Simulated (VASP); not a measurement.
# CrB (Cmcm) in VASP: single point with r2SCAN

Aim: the single point of CrB with r2SCAN.

Program: VASP 6.6.1. These are calculated values, not measurements. Logs are shortened: lines on timing, memory, paths and dates and some standing lists are left out, and cuts for length are marked.

### Step 1. The cell of the first run

The structure is orthorhombic, space group Cmcm (No. 63). The conventional cell has a = 2.973 Å, b = 7.869 Å, c = 2.936 Å, α = 90.00°, β = 90.00°, γ = 90.00°. Within 3.0 Å of Cr (site symmetry m2m) lie 7 B at 2.18 to 2.29 Å and 10 Cr at 2.67 to 2.97 Å. Within 2.4 Å of B (site symmetry m2m) lie 2 B at 1.79 Å and 7 Cr at 2.18 to 2.29 Å.

### Step 2. Single point, r2SCAN

Contents of POSCAR:

```
CrB
1.0
    2.9731580000      0.0000000000      0.0000000000
    1.4865790000     -3.9345020000      0.0000000000
    0.0000000000      0.0000000000     -2.9361060000
Cr B
2 2
Direct
    0.1445000000      0.7110000000      0.7500000000
    0.8555000000      0.2890000000      0.2500000000
    0.4350000000      0.1300000000      0.7500000000
    0.5650000000      0.8700000000      0.2500000000
```

Contents of INCAR.step1:

```
PREC = Accurate
ENCUT = 550
ISMEAR = 0
SIGMA = 0.1958
LREAL = F
LASPH = T
NELM = 120
NBANDS = 23
GGA = PE
ALGO = Normal
EDIFF = 1E-5
LWAVE = T
LCHARG = F
GGA_COMPAT = F
```

Contents of INCAR.step2:

```
PREC = Accurate
ENCUT = 550
EDIFF = 1E-6
ISMEAR = 0
SIGMA = 0.1958
LREAL = F
LASPH = T
NELM = 120
ALGO = Normal
ISIF = 2
LWAVE = F
LCHARG = F
METAGGA = R2SCAN
LMIXTAU = T
NBANDS = 23
ISTART = 1
GGA_COMPAT = F
```

Contents of KPOINTS:

```
regular mesh
0
Gamma
  9 9 9
```

Potentials or basis: VASP PAW PBE potentials, release 64 (Cr_pv, B).

Started as:

```console
$ cat potpaw_PBE.64/Cr_pv/POTCAR potpaw_PBE.64/B/POTCAR > POTCAR
$ cp INCAR.step1 INCAR
$ mpirun -np 1 vasp_std > vasp.out
$ cp INCAR.step2 INCAR
$ mpirun -np 1 vasp_std > vasp.out
```

OUTCAR:

```text
PREC = Accurate
   ENCUT = 550
   EDIFF = 1E-6
   ISMEAR = 0
   LREAL = F
   LASPH = T
   NELM = 120
   ISIF = 2
   METAGGA = R2SCAN
   ISTART = 1

 ion  position               nearest neighbor table
   1  0.145  0.711  0.750-   4 2.18   4 2.18   4 2.18   4 2.18   3 2.22   3 2.22   3 2.29   2 2.67
                             2 2.67   2 2.67   2 2.67   2 2.71   2 2.71
   2  0.855  0.289  0.250-   3 2.18   3 2.18   3 2.18   3 2.18   4 2.22   4 2.22   4 2.29   1 2.67
                             1 2.67   1 2.67   1 2.67   1 2.71   1 2.71
   3  0.435  0.130  0.750-   4 1.79   4 1.79   2 2.18   2 2.18   2 2.18   2 2.18   1 2.22   1 2.22
                             1 2.29
   4  0.565  0.870  0.250-   3 1.79   3 1.79   1 2.18   1 2.18   1 2.18   1 2.18   2 2.22   2 2.22
                             2 2.29

  LATTYP: Found a base centered orthorhombic cell.
 ALAT       =     2.9731580000
 B/A-ratio  =     2.6466820801
 C/A-ratio  =     0.9875378301

  Lattice vectors:

 A1 = (   1.4865790000,   3.9345020000,   0.0000000000)
 A2 = (   1.4865790000,  -3.9345020000,   0.0000000000)
 A3 = (   0.0000000000,   0.0000000000,  -2.9361060000)

Analysis of symmetry for initial positions (statically):
=====================================================================
 Subroutine PRICEL returns:
 Original cell was already a primitive cell.

 Routine SETGRP: Setting up the symmetry group for a
 base centered orthorhombic supercell.

 Subroutine GETGRP returns: Found  8 space group operations
 (whereof  4 operations were pure point group operations)
 out of a pool of  8 trial point group operations.

The static configuration has the point symmetry C_2h.
 The point group associated with its full space group is D_2h.

Analysis of symmetry for dynamics (positions and initial velocities):
=====================================================================
 Subroutine PRICEL returns:
 Original cell was already a primitive cell.

 Routine SETGRP: Setting up the symmetry group for a
 base centered orthorhombic supercell.

 Subroutine GETGRP returns: Found  8 space group operations
 (whereof  4 operations were pure point group operations)
 out of a pool of  8 trial point group operations.

The dynamic configuration has the point symmetry C_2h.
 The point group associated with its full space group is D_2h.

 Subroutine INISYM returns: Found  8 space group operations
 (whereof  4 operations are pure point group operations),
 and found     1 'primitive' translations

----------------------------------------------------------------------------------------

                                     Primitive cell

  volume of cell :      34.3463

  direct lattice vectors                    reciprocal lattice vectors
     2.973158000  0.000000000  0.000000000     0.336342704  0.127080886  0.000000000
     1.486579000 -3.934502000  0.000000000     0.000000000 -0.254161772  0.000000000
     0.000000000  0.000000000 -2.936106000     0.000000000  0.000000000 -0.340587159

  length of vectors
     2.973158000  4.205974692  2.936106000     0.359549671  0.254161772  0.340587159

  position of ions in fractional coordinates (direct lattice)
     0.144500000  0.711000000  0.750000000
     0.855500000  0.289000000  0.250000000
     0.435000000  0.130000000  0.750000000
     0.565000000  0.870000000  0.250000000

  ion indices of the primitive-cell ions
   primitive index   ion index
                 1           1
                 2           2
                 3           3
                 4           4

----------------------------------------------------------------------------------------

 KPOINTS: regular mesh

Automatic generation of k-mesh.
 Grid dimensions read from file:
 generate k-points for:    9    9    9

 Generating k-lattice:

  Cartesian coordinates                     Fractional coordinates (reciprocal lattice)
     0.037371412  0.014120098  0.000000000     0.111111111  0.000000000  0.000000000
     0.000000000 -0.028240197  0.000000000     0.000000000  0.111111111  0.000000000
     0.000000000  0.000000000 -0.037843018     0.000000000  0.000000000  0.111111111

  Length of vectors
     0.039949963  0.028240197  0.037843018

  Shift w.r.t. Gamma in fractional coordinates (k-lattice)
     0.000000000  0.000000000  0.000000000

 Subroutine IBZKPT returns following result:
 ===========================================

 Found    125 irreducible k-points:

 Following reciprocal coordinates:
            Coordinates               Weight
  0.000000  0.000000  0.000000      1.000000
  0.111111  0.000000  0.000000      4.000000
  0.222222  0.000000  0.000000      4.000000
  0.333333  0.000000  0.000000      4.000000
  0.444444  0.000000  0.000000      4.000000
  0.000000  0.111111  0.000000      2.000000
[... 16 lines left out ...]
 -0.111111  0.333333  0.000000      4.000000
  0.000000  0.444444  0.000000      2.000000
 [... further k-points ...]
   k-points           NKPTS =    125   k-points in BZ     NKDIM =    125   number of bands    NBANDS=     23
   number of dos      NEDOS =    301   number of ions     NIONS =      4
   total plane-waves  NPLWV =  18432
   dimension x,y,z NGX =    24 NGY =   32 NGZ =   24
   dimension x,y,z NGXF=    48 NGYF=   64 NGZF=   48
   ions per type =               2   2
   NGX,Y,Z   is equivalent  to a cutoff of  13.42, 12.65, 13.59 a.u.
   NGXF,Y,Z  is equivalent  to a cutoff of  26.84, 25.30, 27.18 a.u.
 SYSTEM =  unknown system
   PREC   = accura    normal or accurate (medium, high low for compatibility)
   ISTART =      1    job   : 0-new  1-cont  2-samecut
   ICHARG =      0    charge: 1-file 2-atom 10-const
   ISPIN  =      1    spin polarized calculation?
   LNONCOLLINEAR =      F non collinear calculations
   LSORBIT =      F    spin-orbit coupling
   LASPH  =      T    aspherical Exc in radial PAW
   ENCUT  =  550.0 eV  40.42 Ry    6.36 a.u.   5.69  8.04  5.61*2*pi/ulx,y,z
   NELM   =    120;   NELMIN=  2; NELMDL=  0     # of ELM steps
   EDIFF  = 0.1E-05   stopping-criterion for ELM
   LREAL  =      F    real-space projection
   EDIFFG = 0.1E-04   stopping-criterion for IOM
   NSW    =      0    number of steps for IOM
   IBRION =     -1    ionic relax: 0-MD 1-quasi-New 2-CG
   NFREE  =      0    steps in history (QN), initial steepest desc. (CG)
   ISIF   =      2    stress and relaxation
   ISYM   =      2    0-nonsym 1-usesym 2-fastsym
   POTIM  = 0.5000    time-step for ionic-motion
   TEBEG  =    0.0;   TEEND  =   0.0 temperature during run
   PSTRESS=    0.0 pullay stress
   NELECT =      30.0000    total number of electrons
   NUPDOWN=      -1.0000    fix difference up-down
   EMIN   =  10.00;   EMAX   =-10.00  energy-range for DOS
   EFERMI =   0.00;   METHOD = LEGACY
   ISMEAR =     0;   SIGMA  =   0.20  broadening in eV -4-tet -1-fermi 0-gaus
   EFERMI_NEDOS =   21; number of points for ismear=-14 and -15
   IALGO  =     38    algorithm
   IMIX   =      4    mixing-type and parameters
     AMIX     =   0.40;   BMIX     =  1.00
     AMIX_MAG =   1.60;   BMIX_MAG =  1.00
  volume/ion in A,a.u.               =       8.59        57.95
  Fermi-wavevector in a.u.,A,eV,Ry     =   1.564908  2.957247 33.319802  2.448936
  Thomas-Fermi vector in A             =   2.667462
   LORBIT       =      0    0 simple, 1 ext, 2 COOP (PROOUT), +10 PAW based schemes
   METAGGA = R2SCAN    functional components
   LHFCALC =     F    Hartree Fock is set to
   AEXX    =    0.0000 exact exchange contribution
   IVDW    =     0    specifies the selected vdW correction
   LEPSILON=     F    determine dielectric tensor
   LRPA    =     F    only Hartree local field effects (RPA)
 non-spin polarized calculation
 Gauss-broadening in eV      SIGMA  =   0.20
  energy-cutoff  :      550.00
  volume of cell :       34.35
 maximum number of plane-waves:      1021
   NGX = 11   NGY = 17   NGZ = 11

 number of electron      29.9999996 magnetization

 Free energy of the ion-electron system (eV)
  ---------------------------------------------------
  ext. energy  EPLUGINS =         0.00000000
  ---------------------------------------------------
  free energy    TOTEN  =       -46.39762777 eV

  energy without entropy =      -46.34813005  energy(sigma->0) =      -46.37287891

 E-fermi :  10.6379     XC(G=0): -14.7083

 val. band max:       10.6350637243   @ k =  -0.1111   0.1111   0.1111
 cond. band min:      10.6424180624   @ k =  -0.1111   0.4444   0.1111
 fundamental gap:      0.0073543381
 Fermi energy:        10.6378573385

 k-point     1 :       0.0000    0.0000    0.0000
  band No.  band energies     occupation
      1     -34.6329      2.00000
      2     -34.4640      2.00000
      3     -34.4552      2.00000
      4     -34.3429      2.00000
      5     -34.2526      2.00000
      6     -34.2269      2.00000
[... 15 lines left out ...]
     22      14.7568      0.00000
     23      15.5063      0.00000

 k-point     2 :       0.1111    0.0000    0.0000
  band No.  band energies     occupation
      1     -34.6281      2.00000
      2     -34.4746      2.00000
      3     -34.4566      2.00000
      4     -34.3558      2.00000
      5     -34.2570      2.00000
      6     -34.2268      2.00000
[... 15 lines left out ...]
     22      14.4298      0.00000
     23      15.0598      0.00000

 k-point     3 :       0.2222    0.0000    0.0000
  band No.  band energies     occupation
      1     -34.6205      2.00000
      2     -34.5207      2.00000
      3     -34.4362      2.00000
      4     -34.3821      2.00000
      5     -34.2696      2.00000
      6     -34.2311      2.00000
[... 15 lines left out ...]
     22      13.7096      0.00000
     23      14.6872      0.00000
[... 495 lines left out ...]
 k-point    23 :      -0.1111    0.3333    0.0000
  band No.  band energies     occupation
      1     -34.5337      2.00000
      2     -34.4844      2.00000
      3     -34.4045      2.00000
      4     -34.3658      2.00000
      5     -34.3099      2.00000
      6     -34.3096      2.00000
[... 15 lines left out ...]
     22      13.7190      0.00000
     23      16.2839      0.00000

 k-point    24 :       0.0000    0.4444    0.0000
  band No.  band energies     occupation
      1     -34.4916      2.00000
      2     -34.4707      2.00000
      3     -34.4010      2.00000
      4     -34.3993      2.00000
      5     -34.3164      2.00000
      6     -34.3066      2.00000
[... 15 lines left out ...]
     22      13.7239      0.00000
     23      16.5741      0.00000

 [... further k-points ...]

------------------------ aborting loop because EDIFF is reached ----------------------------------------

  FORCE on cell =-STRESS in cart. coord.  units (eV):
  Direction    XX          YY          ZZ          XY          YZ          ZX
  --------------------------------------------------------------------------------------
  -------------------------------------------------------------------------------------
  Total       -3.2147260     -2.3482307     -2.5468632      0.0000000      0.0000000      0.0000000
  in kB     -149.9598679   -109.5397781   -118.8055458      0.0000000      0.0000000      0.0000000
  external PRESSURE =    -126.1017306 kB  Pullay stress =       0.0000000 kB

 VOLUME and BASIS-vectors are now :
 -----------------------------------------------------------------------------
  energy-cutoff  :      550.00
  volume of cell :       34.35
      direct lattice vectors                 reciprocal lattice vectors
     2.973158000  0.000000000  0.000000000     0.336342704  0.127080886  0.000000000
     1.486579000 -3.934502000  0.000000000     0.000000000 -0.254161772  0.000000000
     0.000000000  0.000000000 -2.936106000     0.000000000  0.000000000 -0.340587159

 POSITION                                       TOTAL-FORCE (eV/Angst)
 -----------------------------------------------------------------------------------
      1.48658     -2.79743     -2.20208        -0.000000     -0.021752     -0.000000
      2.97316     -1.13707     -0.73403         0.000000      0.021752      0.000000
      1.48658     -0.51149     -2.20208         0.000000      0.012960     -0.000000
      2.97316     -3.42302     -0.73403         0.000000     -0.012960      0.000000
 -----------------------------------------------------------------------------------
    total drift:                                0.000000     -0.000000     -0.000000

  FREE ENERGIE OF THE ION-ELECTRON SYSTEM (eV)
  ---------------------------------------------------
  free  energy   TOTEN  =       -46.3976277683 eV

  energy  without entropy=      -46.3481300512  energy(sigma->0) =      -46.37287891
```

It took 4.7 min on 1 thread of Intel Xeon 8481C, shared host; peak memory 0.22 GiB.

What came out:

| Property | Result |
| --- | --- |
| Free energy | -46.3976 eV |
| Pressure | -12.6 GPa |
| Largest force | 0.022 eV/Å |
| Band gap on the k mesh | zero (bands 15 and 16 overlap by 1.76 eV) |

Forces in eV/Å, atoms in the order of the input:
```
Cr   0.000 -0.022  0.000
Cr   0.000  0.022  0.000
B    0.000  0.013  0.000
B    0.000 -0.013  0.000
```

Stress tensor (GPa, compression positive):
```
-15.00   0.00   0.00
  0.00 -10.95   0.00
  0.00   0.00 -11.88
```

Levels at points of the mesh, in eV from the Fermi level:
```csv
k point,band 13,band 14,band 15,band 16,band 17,band 18
"(0.00, 0.00, 0.00)",-1.70,-0.88,-0.39,-0.19,0.22,0.69
```

Caveat: the cell stands under tension; the PAW data sets were made with another functional, which shifts forces and pressure a little; the run has no spin polarisation. Spin polarisation is off, so any magnetic state and its effect on volume and gap are missing.
